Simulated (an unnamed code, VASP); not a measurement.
# Cross-check of SnP between VASP and the unnamed code

Aim: how closely do two programs agree when they are given the same cell, functional and k mesh?

Calculated with the unnamed code; plane waves, with VASP 6.6.1 beside it; single point at LDA.

## (1) The structure

The structure is cubic, space group Fm-3m (No. 225). Conventional cell: a = 5.559 Å, b = 5.559 Å, c = 5.559 Å, α = 90.00°, β = 90.00°, γ = 90.00°. Nearest to Sn lie 6 P at 2.78 Å. Nearest to P lie 6 Sn at 2.78 Å. Farther neighbours are not listed.

Structure file:

```xyz
8
Lattice="0.0000 0.0000 5.5587 5.5587 0.0000 0.0000 0.0000 5.5587 0.0000" Properties=species:S:1:pos:R:3 pbc="T T T"
Sn    2.7793    2.7793    2.7793
Sn    0.0000    0.0000    2.7793
Sn    0.0000    2.7793    0.0000
Sn    2.7793    0.0000    0.0000
P     0.0000    0.0000    0.0000
P     2.7793    2.7793    0.0000
P     2.7793    0.0000    2.7793
P     0.0000    2.7793    2.7793
```

## (2) VASP: single point, LDA

A single point gives forces, pressure and levels at one fixed geometry, so differences don't come from the geometry; what else differs is listed under the comparison.

Lines of VASP's logs that name or quote its potential files are left out.

File INCAR:

```
SYSTEM = SnP
PREC = Accurate
ENCUT = 400
EDIFF = 1E-05
NELM = 100
ISMEAR = 0
SIGMA = 0.05
LREAL = .FALSE.
ALGO = Normal
GGA = CA
NBANDS = 47
LWAVE = .FALSE.
LCHARG = .FALSE.
KPAR = 8
ICORELEVEL = 1
```

File POSCAR:

```
SnP
1.0
    0.0000000000      0.0000000000      5.5586726946
    5.5586726946      0.0000000000      0.0000000000
    0.0000000000      5.5586726946      0.0000000000
Sn Sn P
1 3 4
Direct
    0.5000000000      0.5000000000      0.5000000000
    0.5000000000      0.0000000000      0.0000000000
    0.0000000000      0.0000000000      0.5000000000
    0.0000000000      0.5000000000      0.0000000000
    0.0000000000      0.0000000000      0.0000000000
    0.0000000000      0.5000000000      0.5000000000
    0.5000000000      0.5000000000      0.0000000000
    0.5000000000      0.0000000000      0.5000000000
```

File KPOINTS:

```
Automatic mesh
0
Gamma
4 4 4
0 0 0
```

PAW data sets: Sn_d, Sn_d and P (PBE family, release 64).

The run is started by

```bash
mpirun -np 8 vasp_std
```

Numbers of over 12 decimals in the logs are rounded to 6 here.

The log of the run:

```text
[banner, memory and clock lines left out]
running    8 mpi-ranks, on    1 nodes
 distrk:  each k-point on    1 cores,    8 groups
 distr:  one band on    1 cores,    1 groups

 POSCAR found type information on POSCAR SnSnP
 POSCAR found :  3 types and       8 ions
|                                                                             |
|           W    W    AA    RRRRR   N    N  II  N    N   GGGG   !!!           |
|           W    W   A  A   R    R  NN   N  II  NN   N  G    G  !!!           |
|           W    W  A    A  R    R  N N  N  II  N N  N  G       !!!           |
|           W WW W  AAAAAA  RRRRR   N  N N  II  N  N N  G  GGG   !            |
|           WW  WW  A    A  R   R   N   NN  II  N   NN  G    G                |
|           W    W  A    A  R    R  N    N  II  N    N   GGGG   !!!           |
|                                                                             |
|     For optimal performance we recommend to set                             |
|       NCORE = 2 up to number-of-cores-per-socket                            |
|     NCORE specifies how many cores store one orbital (NPAR=cpu/NCORE).      |
|     This setting can greatly improve the performance of VASP for DFT.       |
|     The default, NCORE=1 might be grossly inefficient on modern             |
|     multi-core architectures or massively parallel machines. Do your        |
|     Unfortunately you need to use the default for GW and RPA                |
|     calculations (for HF NCORE is supported but not extensively tested      |
|     yet).                                                                   |
|                                                                             |

|                                                                             |
|               ----> ADVICE to this user running VASP <----                  |
|                                                                             |
|     You enforced a specific xc type in the INCAR file but a different       |
|     [... a line on the potential file left out ...]
|     I HOPE YOU KNOW WHAT YOU ARE DOING!                                     |
|                                                                             |

 LDA part: xc-table for (Slater(with rela. corr.)+CA(PZ))
 , standard interpolation
 POSCAR, INCAR and KPOINTS ok, starting setup
 FFT: planning ... GRIDC
 FFT: planning ... GRID_SOFT
 FFT: planning ... GRID
 WAVECAR not read
 entering main loop
       N       E                     dE             d eps       ncg     rms          rms(c)
DAV:   1     0.724136491616E+03    0.72414E+03   -0.30429E+04   997   0.190E+03
DAV:   2     0.704645264425E+02   -0.65367E+03   -0.63532E+03   956   0.553E+02
DAV:   3    -0.369982076346E+02   -0.10746E+03   -0.10452E+03  1093   0.189E+02
DAV:   4    -0.432256977408E+02   -0.62275E+01   -0.61877E+01  1145   0.467E+01
DAV:   5    -0.434138224452E+02   -0.18812E+00   -0.18782E+00  1145   0.843E+00    0.631E+00
DAV:   6    -0.427278235645E+02    0.68600E+00   -0.15550E+00  1280   0.838E+00    0.365E+00
DAV:   7    -0.426913849076E+02    0.36439E-01   -0.40788E-01  1198   0.302E+00    0.137E+00
DAV:   8    -0.426834928198E+02    0.78921E-02   -0.50276E-02  1265   0.133E+00    0.270E-01
DAV:   9    -0.426823210051E+02    0.11718E-02   -0.58140E-03  1174   0.509E-01    0.822E-02
DAV:  10    -0.426823853626E+02   -0.64358E-04   -0.55603E-04  1256   0.103E-01    0.364E-02
DAV:  11    -0.426823824202E+02    0.29424E-05   -0.42759E-05   902   0.505E-02
   1 F= -.42682382E+02 E0= -.42677562E+02  d E =-.964153E-02
```

Parts of OUTCAR (step 2):

```text
ion  position               nearest neighbor table
   1  0.500  0.500  0.500-   6 2.78   7 2.78   8 2.78   7 2.78   8 2.78   6 2.78
   2  0.500  0.000  0.000-   5 2.78   7 2.78   8 2.78   8 2.78   7 2.78   5 2.78
   3  0.000  0.000  0.500-   5 2.78   6 2.78   8 2.78   5 2.78   6 2.78   8 2.78
   4  0.000  0.500  0.000-   5 2.78   6 2.78   7 2.78   6 2.78   5 2.78   7 2.78
   5  0.000  0.000  0.000-   2 2.78   3 2.78   4 2.78   3 2.78   4 2.78   2 2.78
   6  0.000  0.500  0.500-   1 2.78   3 2.78   4 2.78   4 2.78   3 2.78   1 2.78
   7  0.500  0.500  0.000-   1 2.78   2 2.78   4 2.78   1 2.78   2 2.78   4 2.78
   8  0.500  0.000  0.500-   1 2.78   2 2.78   3 2.78   2 2.78   1 2.78   3 2.78

  LATTYP: Found a simple cubic cell.
 ALAT       =     5.5586726946

 Subroutine GETGRP returns: Found 48 space group operations
 (whereof 48 operations were pure point group operations)

The static configuration has the point symmetry O_h .

 Found     10 irreducible k-points:

   k-points           NKPTS =     10   k-points in BZ     NKDIM =     10   number of bands    NBANDS=     47

   dimension x,y,z NGX =    36 NGY =   36 NGZ =   36
   dimension x,y,z NGXF=    72 NGYF=   72 NGZF=   72

   ENCUT  =  400.0 eV  29.40 Ry    5.42 a.u.   9.06  9.06  9.06*2*pi/ulx,y,z

   NELECT =      76.0000    total number of electrons

 k-points in reciprocal lattice and weights: Automatic mesh
   0.00000000  0.00000000  0.00000000       0.016
   0.25000000  0.00000000  0.00000000       0.094
   0.50000000  0.00000000  0.00000000       0.047
   0.25000000  0.25000000  0.00000000       0.188
   0.50000000  0.25000000  0.00000000       0.188
   0.50000000  0.50000000  0.00000000       0.047
   0.25000000  0.25000000  0.25000000       0.125
   0.50000000  0.25000000  0.25000000       0.188
   0.50000000  0.50000000  0.25000000       0.094
   0.50000000  0.50000000  0.50000000       0.016

 the core state eigenenergies are
   1-  1s -28995.3066  2s  -4366.7722  2p  -3918.3984  3s   -832.9073  3p   -686.4555
       3d   -461.1794  4s   -121.6535  4p    -77.4122
   2-  1s -28995.3068  2s  -4366.7723  2p  -3918.3985  3s   -832.9073  3p   -686.4556
       3d   -461.1794  4s   -121.6535  4p    -77.4123
   3-  1s -28995.3068  2s  -4366.7723  2p  -3918.3985  3s   -832.9073  3p   -686.4556
       3d   -461.1794  4s   -121.6535  4p    -77.4123
   4-  1s -28995.3068  2s  -4366.7723  2p  -3918.3985  3s   -832.9073  3p   -686.4556
       3d   -461.1794  4s   -121.6535  4p    -77.4123
   5-  1s  -2070.2832  2s   -160.4302  2p   -110.9059
   6-  1s  -2070.2833  2s   -160.4302  2p   -110.9059
   7-  1s  -2070.2833  2s   -160.4302  2p   -110.9059
   8-  1s  -2070.2833  2s   -160.4302  2p   -110.9059

 E-fermi :   7.7703

 k-point     1 :       0.0000    0.0000    0.0000
  band No.  band energies     occupation
    ...
     36       4.3295      2.00000
     37       5.9328      2.00000
     38       6.5297      2.00000
     39       6.5297      2.00000
     40       6.5297      2.00000
     41      10.3581      0.00000
     42      10.3581      0.00000
     43      10.3581      0.00000
     44      13.6315      0.00000
     45      13.6318      0.00000
    ...

 k-point     2 :       0.2500    0.0000    0.0000
  band No.  band energies     occupation
    ...
     35       4.5801      2.00000
     36       6.1037      2.00000
     37       6.1037      2.00000
     38       6.1767      2.00000
     39       6.1767      2.00000
     40       8.5885      0.00000
     41      10.6197      0.00000
     42      10.8720      0.00000
     43      11.3449      0.00000
     44      11.3449      0.00000
    ...

 k-point     3 :       0.5000    0.0000    0.0000
  band No.  band energies     occupation
    ...
     34       5.2612      2.00000
     35       5.2612      2.00000
     36       5.2612      2.00000
     37       6.7430      2.00000
     38       6.7430      2.00000
     39       8.5995      0.00000
     40       8.5995      0.00000
     41      10.2008      0.00000
     42      10.2008      0.00000
     43      11.3967      0.00000
    ...

  Total       -3.6435036     -3.6435036     -3.6435036      0.0000000      0.0000000     -0.0000000
  in kB      -33.9872852    -33.9872852    -33.9872852      0.0000000      0.0000000     -0.0000000
  external PRESSURE =     -33.9872852 kB  Pullay stress =       0.0000000 kB

  energy-cutoff  :      400.00
  volume of cell :      171.76
      direct lattice vectors                 reciprocal lattice vectors
     0.000000000  0.000000000  5.558672695     0.000000000  0.000000000  0.179899061
     5.558672695  0.000000000  0.000000000     0.179899061  0.000000000  0.000000000
     0.000000000  5.558672695  0.000000000     0.000000000  0.179899061  0.000000000

 POSITION                                       TOTAL-FORCE (eV/Angst)
 -----------------------------------------------------------------------------------
      2.77934      2.77934      2.77934         0.000000      0.000000      0.000000
      0.00000      0.00000      2.77934         0.000000      0.000000      0.000000
      0.00000      2.77934      0.00000         0.000000      0.000000      0.000000
      2.77934      0.00000      0.00000         0.000000      0.000000      0.000000
      0.00000      0.00000      0.00000         0.000000      0.000000      0.000000
      2.77934      2.77934      0.00000         0.000000      0.000000      0.000000
      2.77934      0.00000      2.77934         0.000000      0.000000      0.000000
      0.00000      2.77934      2.77934         0.000000      0.000000      0.000000
 -----------------------------------------------------------------------------------
    total drift:                                0.000000     -0.000000      0.000000

  FREE ENERGIE OF THE ION-ELECTRON SYSTEM (eV)
  ---------------------------------------------------
  free  energy   TOTEN  =       -42.6823824202 eV

  energy  without entropy=      -42.6727408892  energy(sigma->0) =      -42.67756165

[... 3 further parts left out ...]
```

These are scalar-relativistic Kohn-Sham levels of the ground state, with no core hole, so they are not binding energies. The PAW data sets were made with PBE, though LDA sets exist; this is a small mismatch.

## (3) the unnamed code: single point, LDA

The unnamed code runs on its default PAW (the set named soft_2) files.

The same cell, functional (in two slightly different forms), mesh and smearing now go to the unnamed code, which takes its cutoff from its data sets.

File input.yaml:

```yaml
crystal:
  lattice:
    - [0.0, 0.0, 5.5586726946]
    - [5.5586726946, 0.0, 0.0]
    - [0.0, 5.5586726946, 0.0]
  atoms:
    - { symbol: Sn, position: [0.5, 0.5, 0.5] }
    - { symbol: Sn, position: [0.5, 0.0, 0.0] }
    - { symbol: Sn, position: [0.0, 0.0, 0.5] }
    - { symbol: Sn, position: [0.0, 0.5, 0.0] }
    - { symbol: P, position: [0.0, 0.0, 0.0] }
    - { symbol: P, position: [0.0, 0.5, 0.5] }
    - { symbol: P, position: [0.5, 0.5, 0.0] }
    - { symbol: P, position: [0.5, 0.0, 0.5] }
hamiltonian:
  xc: lda
  pseudopotentials: { kind: paw }
kpoints:
  mp_grid: { grid: [4, 4, 4] }
scf:
  occupations: { method: gaussian, width: 0.05 }
  n_extra_bands: 6
output:
  forces: true
  stress: true
  eigenvalues: true
```

The run is started by

```bash
dft run input.yaml --threads 4 --pin off --max-ram 9216MiB --backend cpu --events-out ev --progress --plain --runs-dir out
```

The log of the run:

```text
scf.n_extra_bands = 6 over 38 filled bands (N_el = 76.0): the run solves 44 bands
Engine: dft, x86_64-unknown-linux-gnu
Pseudopotentials: kind: paw
Pseudopotential: Sn, paw, valence charge 14, recommended cutoff 420 eV (normal), Sn.paw
Pseudopotential: P, paw, valence charge 5, recommended cutoff 420 eV (normal), P.paw
Functional definition: SPW92
  exchange = slater_x
  correlation = pw_c
Crystal: 8 atoms, lattice volume = 171.757 Å³
Basis set: ecut = 420 eV, 3407 PW (Γ)
Bands: 44, of which v1, the nominal top of the filled ones, is band 38 counted from 1 (37 counted from 0)
Symmetry: 192 space group operations
Space group: Fm-3m (ITA 225), of the structure as read, at distance tolerance 5.6e-5 Å
k-points: 10 of 64
Non-local potential: Sn, projectors of the file, l = 0: 2, l = 1: 2, l = 2: 2, l = 3: 2
Non-local potential: P, projectors of the file, l = 0: 2, l = 1: 2, l = 2: 2
PAW form: soft (Blöchl's): semilocal exchange-correlation on the pseudo side does not see the compensation charge
PAW frozen core: Sn, regenerated for the run's functional, and the local potential with it (the file was generated under x = pbe(κ = 0.804, μ = 0.219515), c = pbe(β = 0.066725))
PAW frozen core: P, regenerated for the run's functional, and the local potential with it (the file was generated under x = pbe(κ = 0.804, μ = 0.219515), c = pbe(β = 0.066725))
PAW one-centre angular grid: Sn, 590 points (default); XC on 64 Gauss nodes
PAW one-centre angular grid: P, 110 points (default); XC on 64 Gauss nodes
Initial density: superposition of atomic densities (neutral atoms: chi_scale 0, normalization atom), corrected by the library's trained network
Initial wavefunctions: pseudopotential atomic-orbital guess
Functional: x = slater, c = lda
SCF iter   1: F=—  HF=-26422.461231 eV  |F-HF|=—  |Δ(HF+E_count)|=         —  Δρ=7.88e-3  dr2=1.09e-1  ethr=1.77e-3  ⟨swp⟩=10.7  Hψ=2161  notcnv=0  defer=1
preconditioner: auto → Resta (q_TF=auto, 2.382 Å⁻¹)  ε∞=3.4  [insulator: Δε(μ)=0.391 eV  Ē_g=15.889 eV  σ=0.050 eV  W_gap=0.67  n_scr=32 (ndim 8)  ℏωp=24.7 eV  f_vac=0.000  D(μ)=7.71/eV (n_scr^D=80)  ε∞_Penn≈3.4]
SCF iter   2: F=—  HF=-26422.426169 eV  |F-HF|=—  |Δ(HF+E_count)|=   3.51e-2  Δρ=3.58e-3  dr2=1.75e-2  ethr=1.43e-4  ⟨swp⟩=2.2  Hψ=625  notcnv=0  defer=15
SCF iter   3: F=—  HF=-26422.419881 eV  |F-HF|=—  |Δ(HF+E_count)|=   6.29e-3  Δρ=5.60e-4  dr2=5.69e-4  ethr=2.30e-5  ⟨swp⟩=3.0  Hψ=835  notcnv=0  defer=15
SCF iter   4: F=—  HF=-26422.419694 eV  |F-HF|=—  |Δ(HF+E_count)|=   1.87e-4  Δρ=1.23e-4  dr2=1.74e-5  ethr=7.48e-7  ⟨swp⟩=3.0  Hψ=920  notcnv=0  defer=15
SCF iter   5: F=—  HF=-26422.419674 eV  |F-HF|=—  |Δ(HF+E_count)|=   1.97e-5  Δρ=2.25e-5  dr2=4.63e-7  ethr=2.30e-8  ⟨swp⟩=2.3  Hψ=801  notcnv=0  defer=15
SCF iter   6: F=-26422.419674 eV  HF=-26422.419674 eV  |F-HF|=2.36e-9  |Δ(HF+E_count)|=   2.01e-7  Δρ=2.45e-6  dr2=4.96e-9  ethr=1.32e-10  ⟨swp⟩=11.4  Hψ=1938  notcnv=0
SCF 1 converged in 6 iterations: F = -26422.419674 eV  dr2 = 4.96e-9
  greatest PAW one-centre occupation: 0.993 electrons in one spin orbital (limit 2), on the Sn atom at site 3 (counted from 0), in its partial waves of l = 2
SCF converged after 6 iterations
Free energy (F): -26422.419674 eV
Harris-Foulkes:  -26422.419674 eV  (|F-HF|=2.36e-9)
Internal energy: -26422.410032 eV  (E = F + TS)
E sigma→0 (E₀):  -26422.414853 eV
Entropy (-TS):   -0.009642 eV (-1.205 meV/atom)
Fermi energy:    9.947291 eV
--- Per-component energies (eV) ---
  E_band       = -291.231771
  E_kinetic    = 1030.683754
  E_local      = -3828.356919  (includes V_loc(G=0)·N_el)
  E_nonlocal   = 29.469198
  E_hartree    = 2285.522490
  E_xc         = -1760.404167
  E_vxc        = -637.707130  (∫ρ·V_xc dr)
  E_paw        = -18141.435214  (= ΣΔE_a)
  E_vpaw       = -1456.360319  (= ΣTr[D̂ρ^β])
  E_aug_tail   = 0.000011  (compensation charges beyond the density's cutoff)
  E_ewald      = -6040.058185
  E_core_change = 2.168999  (= ΣΔE_core)
  E_smearing   = -0.009642  (= −TS)
  E_closure    = 0.000000  (closes the sum)
  Σ components = -26422.419674   (vs F -26422.419674, Δ=0.00e0)
--- Forces (eV/Å), atoms counted from 1 ---
  atom   1  Sn     0.00000000    -0.00000000    -0.00000000
  atom   2  Sn     0.00000000    -0.00000000    -0.00000000
  atom   3  Sn     0.00000000     0.00000000     0.00000000
  atom   4  Sn     0.00000000    -0.00000000    -0.00000000
  atom   5  P      0.00000000    -0.00000000    -0.00000000
  atom   6  P     -0.00000000    -0.00000000     0.00000000
  atom   7  P     -0.00000000    -0.00000000     0.00000000
  atom   8  P      0.00000000     0.00000000     0.00000000
  max |Σ_I F_I| component: 8.61e-29 eV/Å
--- Stress (GPa, compression-positive) ---
       -3.645387       0.000000      -0.000000
       -0.000000      -3.645387       0.000000
        0.000000       0.000000      -3.645387
  P = ⅓ Tr σ = -3.6454 GPa (-36.454 kbar)
--- Band table (eV; the first three rows and the last of 10) ---
  k-point 0: bands = [... 34 lower, 6.5282, 6.5282, 8.0752, 8.7233, 8.7233, 8.7233, 12.5403, 12.5403, ... 2 higher]
  k-point 1: bands = [... 34 lower, 6.7782, 8.2982, 8.2982, 8.3611, 8.3611, 10.7593, 12.8010, 13.0508, ... 2 higher]
  k-point 2: bands = [... 34 lower, 7.4575, 7.4575, 8.9245, 8.9245, 10.7760, 10.7760, 12.3776, 12.3776, ... 2 higher]
  k-point 9: bands = [... 34 lower, 9.1743, 9.1743, 11.0329, 11.0329, 11.0329, 11.0329, 11.3216, 11.3216, ... 2 higher]
```

Elapsed: 0.83 s, on 4 threads of Intel Xeon 6975P-C (Granite Rapids), shared host; peak memory 0.56 GiB.

The run ends at a pressure of -3.65 GPa.

## (4) Comparison

Known differences besides the potentials themselves: the two LDA forms differ slightly; the cutoff is 420 eV in the unnamed code and 400 eV in VASP; the unnamed code makes its cores anew for this functional, VASP keeps those of its PBE data sets; VASP's log shows a relativistic correction to its local exchange, the unnamed code's none. Total energies have different zeros and are not compared.

Both answers:

```csv
quantity,unnamed code,VASP,difference
pressure (GPa),-3.65,-3.40,-0.25
```

## (5) Results

- difference in pressure (single point, LDA): -0.25 GPa

The difference in pressure is -0.25 GPa (single point, LDA), within the 1 GPa picked in this series as the mark of a large difference. How closely two codes agree says nothing of how well the functional describes the real material.

[Lines on the potential files, build, host, timing and source positions are cut from VASP's logs without a mark.]

[Logs are printed without paths, hosts, clocks, repeated set-up lines and the standing remarks that a program may print on its own settings, such as how far it seeks lower states.]

[Hosts, paths, dates, database ids (printed as entryN), source tags and the programs' standing remarks are cut or masked in the printed files.]

[VASP's PBE data sets in a run with another functional are called a small mismatch above; for pressures it isn't always small: they can move by 1 GPa and more.]
